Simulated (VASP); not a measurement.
# ZnPd3 (I4/mmm) in VASP: relaxation of cell and atoms with r2SCAN

Aim: the relaxation of cell and atoms of ZnPd3 with r2SCAN.

Program: VASP 6.6.1. These are calculated values, not measurements. Logs are shortened: lines on timing, memory, paths and dates and some standing lists are left out, and cuts for length are marked.

### 1 The cell of the first run

The structure is tetragonal, space group I4/mmm (No. 139). The conventional cell has a = 3.908 Å, b = 3.908 Å, c = 7.649 Å, α = 90.00°, β = 90.00°, γ = 90.00°. Within 3.6 Å of Zn (site symmetry 4/mmm) lie 12 Pd at 2.73 to 2.76 Å. Within 3.6 Å of Pd (site symmetry -4m2) lie 4 Zn at 2.73 Å and 8 Pd at 2.73 to 2.76 Å. Pd (site symmetry 4/mmm) has 8 Pd at 2.73 Å and 4 Zn at 2.76 Å within 3.6 Å.

### 2 Relaxation of cell and atoms, r2SCAN

File POSCAR:

```
ZnPd3
1.0
   -1.9538251000      1.9538251000      3.8244193000
    1.9538251000     -1.9538251000      3.8244193000
    1.9538251000      1.9538251000     -3.8244193000
Zn Pd
1 3
Direct
    0.0000000000      0.0000000000      0.0000000000
    0.7500000000      0.2500000000      0.5000000000
    0.2500000000      0.7500000000      0.5000000000
    0.5000000000      0.5000000000      0.0000000000
```

File INCAR.step1:

```
SYSTEM = ZnPd3
PREC     = Accurate       ! precision mode
ENCUT    = 600            ! plane-wave cutoff, eV
ISMEAR   = -1             ! smearing method
SIGMA    = 0.05           ! smearing width, eV
LREAL    = .False.        ! projectors in reciprocal space
LASPH    = .True.         ! aspherical terms in the spheres
NELM     = 60             ! most SCF steps
GGA      = PE             ! functional
ALGO     = Normal         ! electronic algorithm
EDIFF    = 1E-4           ! SCF threshold, eV
LWAVE    = .True.         ! write WAVECAR
LCHARG   = .False.        ! write CHGCAR
KPAR     = 4
```

File INCAR.step2:

```
SYSTEM = ZnPd3
PREC     = Accurate       ! precision mode
ENCUT    = 600            ! plane-wave cutoff, eV
EDIFF    = 1E-6           ! SCF threshold, eV
ISMEAR   = -1             ! smearing method
SIGMA    = 0.05           ! smearing width, eV
LREAL    = .False.        ! projectors in reciprocal space
LASPH    = .True.         ! aspherical terms in the spheres
NELM     = 60             ! most SCF steps
ALGO     = Normal         ! electronic algorithm
ISIF     = 3              ! what is computed and relaxed
LWAVE    = .False.        ! write WAVECAR
LCHARG   = .False.        ! write CHGCAR
METAGGA  = R2SCAN         ! meta-GGA
LMIXTAU  = .True.       
IBRION   = 2              ! ionic algorithm
NSW      = 80             ! ionic steps
EDIFFG   = -0.01          ! ionic threshold
ISTART   = 1            
KPAR     = 4
```

File KPOINTS:

```
Automatic mesh
0
Gamma
  14 14 14
  0 0 0
```

Potentials or basis: VASP PAW PBE potentials, release 64 (Zn, Pd).

On the command line:

```sh
$ cat potpaw_PBE.64/Zn/POTCAR potpaw_PBE.64/Pd/POTCAR > POTCAR
$ cp INCAR.step1 INCAR
$ mpirun -np 4 vasp_std > vasp.out
$ cp INCAR.step2 INCAR
$ mpirun -np 4 vasp_std > vasp.out
```

OUTCAR:

```text
SYSTEM = ZnPd3
   PREC = Accurate
   ENCUT = 600
   EDIFF = 1E-6
   ISMEAR = -1
   LREAL = .False.
   LASPH = .True.
   NELM = 60
   ISIF = 3
   METAGGA = R2SCAN
   IBRION = 2
   NSW = 80
   EDIFFG = -0.01
   ISTART = 1

 ion  position               nearest neighbor table
   1  0.000  0.000  0.000-   2 2.73   3 2.73   2 2.73   3 2.73   2 2.73   3 2.73   2 2.73   3 2.73
                             4 2.76   4 2.76   4 2.76   4 2.76
   2  0.750  0.250  0.500-   4 2.73   1 2.73   1 2.73   4 2.73   1 2.73   4 2.73   4 2.73   1 2.73
                             3 2.76   3 2.76   3 2.76   3 2.76
   3  0.250  0.750  0.500-   1 2.73   4 2.73   1 2.73   4 2.73   1 2.73   4 2.73   1 2.73   4 2.73
                             2 2.76   2 2.76   2 2.76   2 2.76
   4  0.500  0.500  0.000-   3 2.73   2 2.73   2 2.73   3 2.73   2 2.73   3 2.73   3 2.73   2 2.73
                             1 2.76   1 2.76   1 2.76   1 2.76

  LATTYP: Found a body centered tetragonal cell.
 ALAT       =     3.9076502000
 C/A-ratio  =     1.9574010488

  Lattice vectors:

 A1 = (  -1.9538251000,   1.9538251000,   3.8244193000)
 A2 = (   1.9538251000,  -1.9538251000,   3.8244193000)
 A3 = (   1.9538251000,   1.9538251000,  -3.8244193000)

Analysis of symmetry for initial positions (statically):
=====================================================================
 Subroutine PRICEL returns:
 Original cell was already a primitive cell.

 Routine SETGRP: Setting up the symmetry group for a
 body centered tetragonal supercell.

 Subroutine GETGRP returns: Found 16 space group operations
 (whereof 16 operations were pure point group operations)
 out of a pool of 16 trial point group operations.

The static configuration has the point symmetry D_4h.

Analysis of symmetry for dynamics (positions and initial velocities):
=====================================================================
 Subroutine PRICEL returns:
 Original cell was already a primitive cell.

 Routine SETGRP: Setting up the symmetry group for a
 body centered tetragonal supercell.

 Subroutine GETGRP returns: Found 16 space group operations
 (whereof 16 operations were pure point group operations)
 out of a pool of 16 trial point group operations.

The dynamic configuration has the point symmetry D_4h.

 Subroutine INISYM returns: Found 16 space group operations
 (whereof 16 operations are pure point group operations),
 and found     1 'primitive' translations

----------------------------------------------------------------------------------------

                                     Primitive cell
[... 94 lines left out ...]
   NELM   =     60;   NELMIN=  2; NELMDL=  0     # of ELM steps
   EDIFF  = 0.1E-05   stopping-criterion for ELM
   LREAL  =      F    real-space projection
   EDIFFG = -.1E-01   stopping-criterion for IOM
   NSW    =     80    number of steps for IOM
   IBRION =      2    ionic relax: 0-MD 1-quasi-New 2-CG
   NFREE  =      1    steps in history (QN), initial steepest desc. (CG)
   ISIF   =      3    stress and relaxation
   ISYM   =      2    0-nonsym 1-usesym 2-fastsym
   POTIM  = 0.5000    time-step for ionic-motion
   TEBEG  =    0.0;   TEEND  =   0.0 temperature during run
   PSTRESS=    0.0 pullay stress
   NELECT =      42.0000    total number of electrons
   NUPDOWN=      -1.0000    fix difference up-down
   EMIN   =  10.00;   EMAX   =-10.00  energy-range for DOS
   EFERMI =   0.00;   METHOD = LEGACY
   ISMEAR =    -1;   SIGMA  =   0.05  broadening in eV -4-tet -1-fermi 0-gaus
   EFERMI_NEDOS =   21; number of points for ismear=-14 and -15
   IALGO  =     38    algorithm
   IMIX   =      4    mixing-type and parameters
     AMIX     =   0.40;   BMIX     =  1.00
     AMIX_MAG =   1.60;   BMIX_MAG =  1.00
  volume/ion in A,a.u.               =      14.60        98.52
  Fermi-wavevector in a.u.,A,eV,Ry     =   1.466760  2.771774 29.271357  2.151384
  Thomas-Fermi vector in A             =   2.582459
   LORBIT       =      0    0 simple, 1 ext, 2 COOP (PROOUT), +10 PAW based schemes
   METAGGA = R2SCAN    functional components
   LHFCALC =     F    Hartree Fock is set to
   AEXX    =    0.0000 exact exchange contribution
   IVDW    =     0    specifies the selected vdW correction
   LEPSILON=     F    determine dielectric tensor
   LRPA    =     F    only Hartree local field effects (RPA)
 conjugate gradient relaxation of ions
 non-spin polarized calculation
  energy-cutoff  :      600.00
  volume of cell :       58.40
 maximum number of plane-waves:      1972
 NGX is ok and might be reduce to    40
   NGX = 19   NGY = 19   NGZ = 19

 number of electron      41.9999992 magnetization

 Free energy of the ion-electron system (eV)
  ---------------------------------------------------
  ext. energy  EPLUGINS =         0.00000000
  ---------------------------------------------------
  free energy    TOTEN  =       -79.11746391 eV

  energy without entropy =      -79.09560822  energy(sigma->0) =      -79.10653607

 E-fermi :   8.0023     XC(G=0): -13.8409

 val. band max:        7.9903393077   @ k =  -0.1429   0.1429   0.0000
 cond. band min:       8.0097777759   @ k =  -0.2143  -0.2857   0.1429
 fundamental gap:      0.0194384682
 Fermi energy:         8.0023084283

 k-point     1 :       0.0000    0.0000    0.0000
  band No.  band energies     occupation
      1      -0.2609      2.00000
      2       0.7950      2.00000
      3       0.8261      2.00000
      4       0.9002      2.00000
      5       1.0132      2.00000
      6       1.0133      2.00000
[... 661 lines left out ...]
     24      12.6108      0.00000
     25      14.3131      0.00000

 [... further k-points ...]
[... 5 lines left out ...]
  --------------------------------------------------------------------------------------
  -------------------------------------------------------------------------------------
  Total        0.0281612      0.0281612     -0.0082440      0.0000000     -0.0000000     -0.0000000
  in kB        0.7726186      0.7726186     -0.2261796      0.0000000     -0.0000000     -0.0000000
  external PRESSURE =       0.4396859 kB  Pullay stress =       0.0000000 kB

 VOLUME and BASIS-vectors are now :
 -----------------------------------------------------------------------------
  energy-cutoff  :      600.00
  volume of cell :       58.40
      direct lattice vectors                 reciprocal lattice vectors
    -1.953825100  1.953825100  3.824419300     0.000000000  0.255908269  0.130738803
     1.953825100 -1.953825100  3.824419300     0.255908269  0.000000000  0.130738803
     1.953825100  1.953825100 -3.824419300     0.255908269  0.255908269  0.000000000

 POSITION                                       TOTAL-FORCE (eV/Angst)
 -----------------------------------------------------------------------------------
      0.00000      0.00000      0.00000         0.000000     -0.000000      0.000000
     -0.00000      1.95383      1.91221         0.000000      0.000000     -0.000000
      1.95383     -0.00000      1.91221        -0.000000     -0.000000      0.000000
      0.00000      0.00000      3.82442         0.000000     -0.000000      0.000000
 -----------------------------------------------------------------------------------
    total drift:                               -0.000000     -0.000000      0.000000

  FREE ENERGIE OF THE ION-ELECTRON SYSTEM (eV)
  ---------------------------------------------------
  free  energy   TOTEN  =       -79.1174639134 eV

  energy  without entropy=      -79.0956082209  energy(sigma->0) =      -79.10653607

 reached required accuracy - stopping structural energy minimisation
```

OUTCAR.step1:

```text
SYSTEM = ZnPd3
   PREC = Accurate
   ENCUT = 600
   ISMEAR = -1
   LREAL = .False.
   LASPH = .True.
[... 905 lines left out ...]
     -0.00000      1.95383      1.91221         0.000000     -0.000000     -0.000000
      1.95383     -0.00000      1.91221        -0.000000      0.000000     -0.000000
      0.00000      0.00000      3.82442        -0.000000     -0.000000      0.000000
 -----------------------------------------------------------------------------------
    total drift:                               -0.000000     -0.000000      0.000000

  FREE ENERGIE OF THE ION-ELECTRON SYSTEM (eV)
  ---------------------------------------------------
  free  energy   TOTEN  =       -18.0442346588 eV

  energy  without entropy=      -18.0193358138  energy(sigma->0) =      -18.03178524
```

Wall time 8.1 min (4 MPI ranks of Intel Xeon Platinum 8259CL at 2.50GHz (Skylake/Cascade Lake), shared host); peak memory 0.57 GiB.

What came out:

```
Free energy             : -79.1175 eV
Pressure after relaxing : 0.0 GPa
Band gap on the k mesh  : zero (bands 21 and 22 overlap by 0.52 eV)
```

Stress tensor (GPa, compression positive):
```
 0.08  0.00  0.00
 0.00  0.08  0.00
 0.00  0.00 -0.02
```

Final structure:
```
Zn Pd
1.0
    -1.95383    1.95383    3.82442
     1.95383   -1.95383    3.82442
     1.95383    1.95383   -3.82442
Zn Pd
1 3
Direct
  0.00000 0.00000 0.00000
  0.75000 0.25000 0.50000
  0.25000 0.75000 0.50000
  0.50000 0.50000 0.00000
```

Caveat: the relaxation stopped at its first step, so nothing moved; the PAW data sets were made with another functional, which shifts forces and pressure a little.
